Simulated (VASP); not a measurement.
# CaSi15C15 (a cell with a defect) in VASP: notebook, part 2 of 2

VASP 6.6.1. The steps go on from the part before.

## (3) Single point, PBE

INCAR reads:

```
SYSTEM = CaSi15C15
PREC = Accurate ; ENCUT = 520
EDIFF = 1E-6 ; ISMEAR = -1
SIGMA = 0.01 ; LREAL = Auto
LASPH = .TRUE. ; NELM = 120
ALGO = Normal ; ISIF = 2
LWAVE = .FALSE. ; LCHARG = .FALSE.
GGA = PE ; NBANDS = 86
NELECT = 132.0 ; GGA_COMPAT = .FALSE.
```

KPOINTS reads:

```
Automatic mesh
0
Gamma
  1 1 1
  0.25 0.25 0.25
```

POSCAR reads:

```
CaSi15C15
1.0
   -4.3797049987      4.3797049987     -4.3797049987
    4.3797049987      4.3797049987      4.3797049987
    4.3797049987     -4.3797049987     -4.3797049987
Si Ca C
15 1 15
Direct
    0.0091617329     -0.0137959104      0.7452853770
    0.0031742327      0.2486918060      0.5089783397
    0.0069904515      0.5104711754      0.2535492540
   -0.0171900308      0.7561282299     -0.0140189132
    0.2540291128      0.0056969130      0.5032805365
    0.2522136515      0.5108977384      0.0072671279
    0.2531958992      0.7518034591      0.7519499069
    0.5027472041      0.0061648814      0.2552190870
    0.5087259628      0.2482282896      0.0039155450
    0.4940307764      0.4942663469      0.7481206329
    0.5021719828      0.7562801281      0.5028533750
    0.7443658240     -0.0166410967      0.0098073613
    0.7549203325      0.2525370170      0.7553366517
    0.7481781577      0.4951776499      0.4955831733
    0.7509724806      0.7513534184      0.2544823235
    0.1927487105      0.2051501586      0.1924878385
    0.0028907990      0.2512761707      0.7602663832
    0.0046885016      0.5026003931      0.5044607444
   -0.0010503104      0.7582594604      0.2494303817
    0.2621365146     -0.0024950216      0.7462424916
    0.2477894362      0.2491335378      0.5262207101
    0.2556881643      0.5409526884      0.2562224478
    0.2476172579      0.7599059095      0.0003891780
    0.5071328928      0.0108668342      0.5078586652
    0.5268014941      0.2499012525      0.2491604095
    0.5035080871      0.5022795627      0.0049612412
    0.4974773563      0.7458960893      0.7495816850
    0.7454803432     -0.0028583963      0.2626748265
    0.7612727346      0.2493945846      0.0036463269
    0.7455015391      0.4976571865      0.7465497340
    0.7487694810      0.7462007655      0.4985104639
```

Potentials or basis: VASP PAW PBE potentials, release 64 (Si, Ca_sv, C).

Run with:

```bash
$ cat potpaw_PBE.64/Si/POTCAR potpaw_PBE.64/Ca_sv/POTCAR potpaw_PBE.64/C/POTCAR > POTCAR
$ mpirun -np 1 vasp_std > vasp.out
```

Run time: 88 s. Hardware: 1 thread of Intel Xeon (Emerald Rapids), shared host; peak memory 0.41 GiB.

Results (log left out):

```yaml
Free_energy: -202.9303 eV
Largest_force: 0.043 eV/Å
```

Forces in eV/Å, atoms in the order of the input:
```
Si  -0.041  0.002  0.013
Si  -0.006  0.001  0.002
Si  -0.001  0.001  0.002
Si   0.021  0.015  0.000
Si   0.003 -0.004 -0.009
Si   0.013  0.004  0.001
Si  -0.008 -0.001 -0.003
Si  -0.003  0.000  0.001
Si  -0.008  0.011 -0.002
Si   0.013 -0.002  0.010
Si  -0.002 -0.010  0.003
Si  -0.001 -0.016  0.013
Si   0.008 -0.010  0.003
Si  -0.001  0.008  0.007
Si   0.001 -0.009 -0.003
Ca  -0.014 -0.021  0.013
C    0.003 -0.004  0.000
C    0.002 -0.010  0.009
C    0.002 -0.008 -0.017
C   -0.006  0.012 -0.005
C    0.014 -0.012 -0.019
C    0.013  0.014  0.018
C   -0.017  0.003 -0.007
C    0.006 -0.001  0.006
C   -0.015  0.016 -0.025
C   -0.010  0.003  0.005
C    0.002  0.003  0.010
C    0.013 -0.006 -0.015
C    0.010  0.000  0.003
C   -0.002  0.003 -0.010
C    0.011  0.018 -0.003
```

Levels at points of the mesh, in eV from the Fermi level:
```tsv
k point	band 62	band 63	band 64	band 65	band 66	band 67	band 68	band 69	band 70	band 71
(0.25, 0.25, 0.25)	-2.53	-2.37	-1.58	-1.56	-0.29	0.29	1.51	1.54	1.57	1.65
```

Caveat: the k points lie up to 1.01 Å⁻¹ apart, too coarse for converged energies, forces and pressures; the cell carries a net charge on a neutralising background, which shifts energy and pressure; the cell is charged against a uniform background, so pressure and absolute levels hang on convention.

## (4) Single point, PBE

INCAR reads:

```
SYSTEM = CaSi15C15
  ALGO = Normal
  EDIFF = 1E-6
  ENCUT = 520
  GGA = PE
  GGA_COMPAT = .FALSE.
  ISIF = 2
  ISMEAR = 0
  LASPH = .TRUE.
  LCHARG = .FALSE.
  LREAL = Auto
  LWAVE = .FALSE.
  NBANDS = 86
  NELECT = 132.0
  NELM = 120
  PREC = Accurate
  SIGMA = 0.01
```

KPOINTS is that of step 3.

POSCAR: that of step 3 with these lines changed.

```diff
@@ -2,5 +2,5 @@
 1.0
-   -4.3797049987      4.3797049987     -4.3797049987
-    4.3797049987      4.3797049987      4.3797049987
-    4.3797049987     -4.3797049987     -4.3797049987
+   -4.3797050000      4.3797050000     -4.3797050000
+    4.3797050000      4.3797050000      4.3797050000
+    4.3797050000     -4.3797050000     -4.3797050000
 Si Ca C
```

Run with:

```bash
$ cat potpaw_PBE.64/Si/POTCAR potpaw_PBE.64/Ca_sv/POTCAR potpaw_PBE.64/C/POTCAR > POTCAR
$ mpirun -np 1 vasp_std > vasp.out
```

Wall time 1.7 min (1 thread of Intel Xeon 8481C, shared host); peak memory 0.41 GiB.

It converged, with:

| Quantity | Value |
| --- | --- |
| Free energy | -202.9303 eV |
| Largest force | 0.043 eV/Å |

Forces in eV/Å, atoms in the order of the input:
```
Si  -0.041  0.002  0.013
Si  -0.006  0.001  0.002
Si  -0.001  0.001  0.002
Si   0.021  0.015  0.000
Si   0.003 -0.004 -0.009
Si   0.013  0.004  0.001
Si  -0.008 -0.001 -0.003
Si  -0.003  0.000  0.001
Si  -0.008  0.011 -0.002
Si   0.013 -0.002  0.010
Si  -0.002 -0.010  0.003
Si  -0.001 -0.016  0.013
Si   0.008 -0.010  0.003
Si  -0.001  0.008  0.007
Si   0.001 -0.009 -0.003
Ca  -0.014 -0.021  0.013
C    0.003 -0.004  0.000
C    0.002 -0.010  0.009
C    0.002 -0.008 -0.017
C   -0.006  0.012 -0.005
C    0.014 -0.012 -0.019
C    0.013  0.014  0.018
C   -0.017  0.003 -0.007
C    0.006 -0.001  0.006
C   -0.015  0.016 -0.025
C   -0.010  0.003  0.005
C    0.002  0.003  0.010
C    0.013 -0.006 -0.015
C    0.010  0.000  0.003
C   -0.002  0.003 -0.010
C    0.011  0.018 -0.003
```

Levels at points of the mesh, in eV from the Fermi level:
| k point | band 63 | band 64 | band 65 | band 66 | band 67 | band 68 | band 69 | band 70 |
| --- | --- | --- | --- | --- | --- | --- | --- | --- |
| (0.25, 0.25, 0.25) | -2.23 | -1.44 | -1.42 | -0.14 | 0.43 | 1.66 | 1.68 | 1.72 |

Caveat: the k points lie up to 1.01 Å⁻¹ apart, too coarse for converged energies, forces and pressures; the cell carries a net charge on a neutralising background, which shifts energy and pressure; the cell is charged against a uniform background, so pressure and absolute levels hang on convention.

## (5) Single point, PBE

INCAR reads:

```
SYSTEM = CaSi15C15
ALGO = Normal
EDIFF = 1E-6
ENCUT = 520
GGA = PE
GGA_COMPAT = .False.
ISIF = 2
ISMEAR = -1
LASPH = .True.
LCHARG = .False.
LREAL = Auto
LWAVE = .False.
NBANDS = 86
NELECT = 132.0
NELM = 120
PREC = Accurate
SIGMA = 0.01
```

KPOINTS reads:

```
k-points
0
Gamma
  1 1 1
  0 0 0
```

POSCAR: that of step 4 with these lines changed.

```diff
@@ -2,5 +2,5 @@
 1.0
-   -4.3797050000      4.3797050000     -4.3797050000
-    4.3797050000      4.3797050000      4.3797050000
-    4.3797050000     -4.3797050000     -4.3797050000
+   -4.3797049987      4.3797049987     -4.3797049987
+    4.3797049987      4.3797049987      4.3797049987
+    4.3797049987     -4.3797049987     -4.3797049987
 Si Ca C
```

Run with:

```bash
$ cat potpaw_PBE.64/Si/POTCAR potpaw_PBE.64/Ca_sv/POTCAR potpaw_PBE.64/C/POTCAR > POTCAR
$ mpirun -np 1 vasp_gam > vasp.out
```

Run time: 43 s. Hardware: 1 thread of Intel Xeon 8481C, shared host; peak memory 0.41 GiB.

Results (log left out):

| Item | Value |
| --- | --- |
| Free energy | -201.6662 eV |
| Largest force | 1.523 eV/Å |

Forces in eV/Å, atoms in the order of the input:
```
Si  -0.932 -0.592  0.699
Si   0.323  0.059  0.792
Si   0.185 -0.271 -0.462
Si  -0.407 -0.522  0.255
Si  -0.313  0.192 -0.390
Si  -0.301  0.218 -0.429
Si   0.039 -0.651  0.675
Si   0.240 -0.259 -0.351
Si   0.064  0.344  0.760
Si   0.283 -0.070 -0.695
Si   0.233  0.174  0.504
Si  -0.666 -0.815  0.533
Si  -0.077 -0.129  0.320
Si  -0.116  0.216 -0.670
Si  -0.704  0.069  0.754
Ca   0.424  0.367 -0.250
C    0.172 -0.208 -0.707
C    0.117 -0.451 -0.185
C    0.210  0.016  0.052
C    1.416  0.287 -0.482
C   -0.121  0.085  0.485
C   -0.161 -0.096 -0.144
C   -0.083  0.147  0.171
C   -0.545 -0.639 -0.010
C    0.109 -0.027  0.474
C   -0.367  0.109 -0.184
C    0.130  0.501 -0.219
C    0.314  1.343 -0.483
C   -0.254  0.112 -0.535
C    0.299  0.349  0.004
C    0.488  0.144 -0.283
```

Levels at points of the mesh, in eV from the Fermi level:
| k point | band 62 | band 63 | band 64 | band 65 | band 66 | band 67 | band 68 | band 69 | band 70 | band 71 |
| --- | --- | --- | --- | --- | --- | --- | --- | --- | --- | --- |
| (0.00, 0.00, 0.00) | -1.89 | -1.57 | -1.06 | -1.05 | -0.07 | 0.07 | 0.16 | 0.17 | 0.81 | 2.51 |

Caveat: the k points lie up to 1.01 Å⁻¹ apart, too coarse for converged energies, forces and pressures; the cell carries a net charge on a neutralising background, which shifts energy and pressure; the cell is charged against a uniform background, so pressure and absolute levels hang on convention.
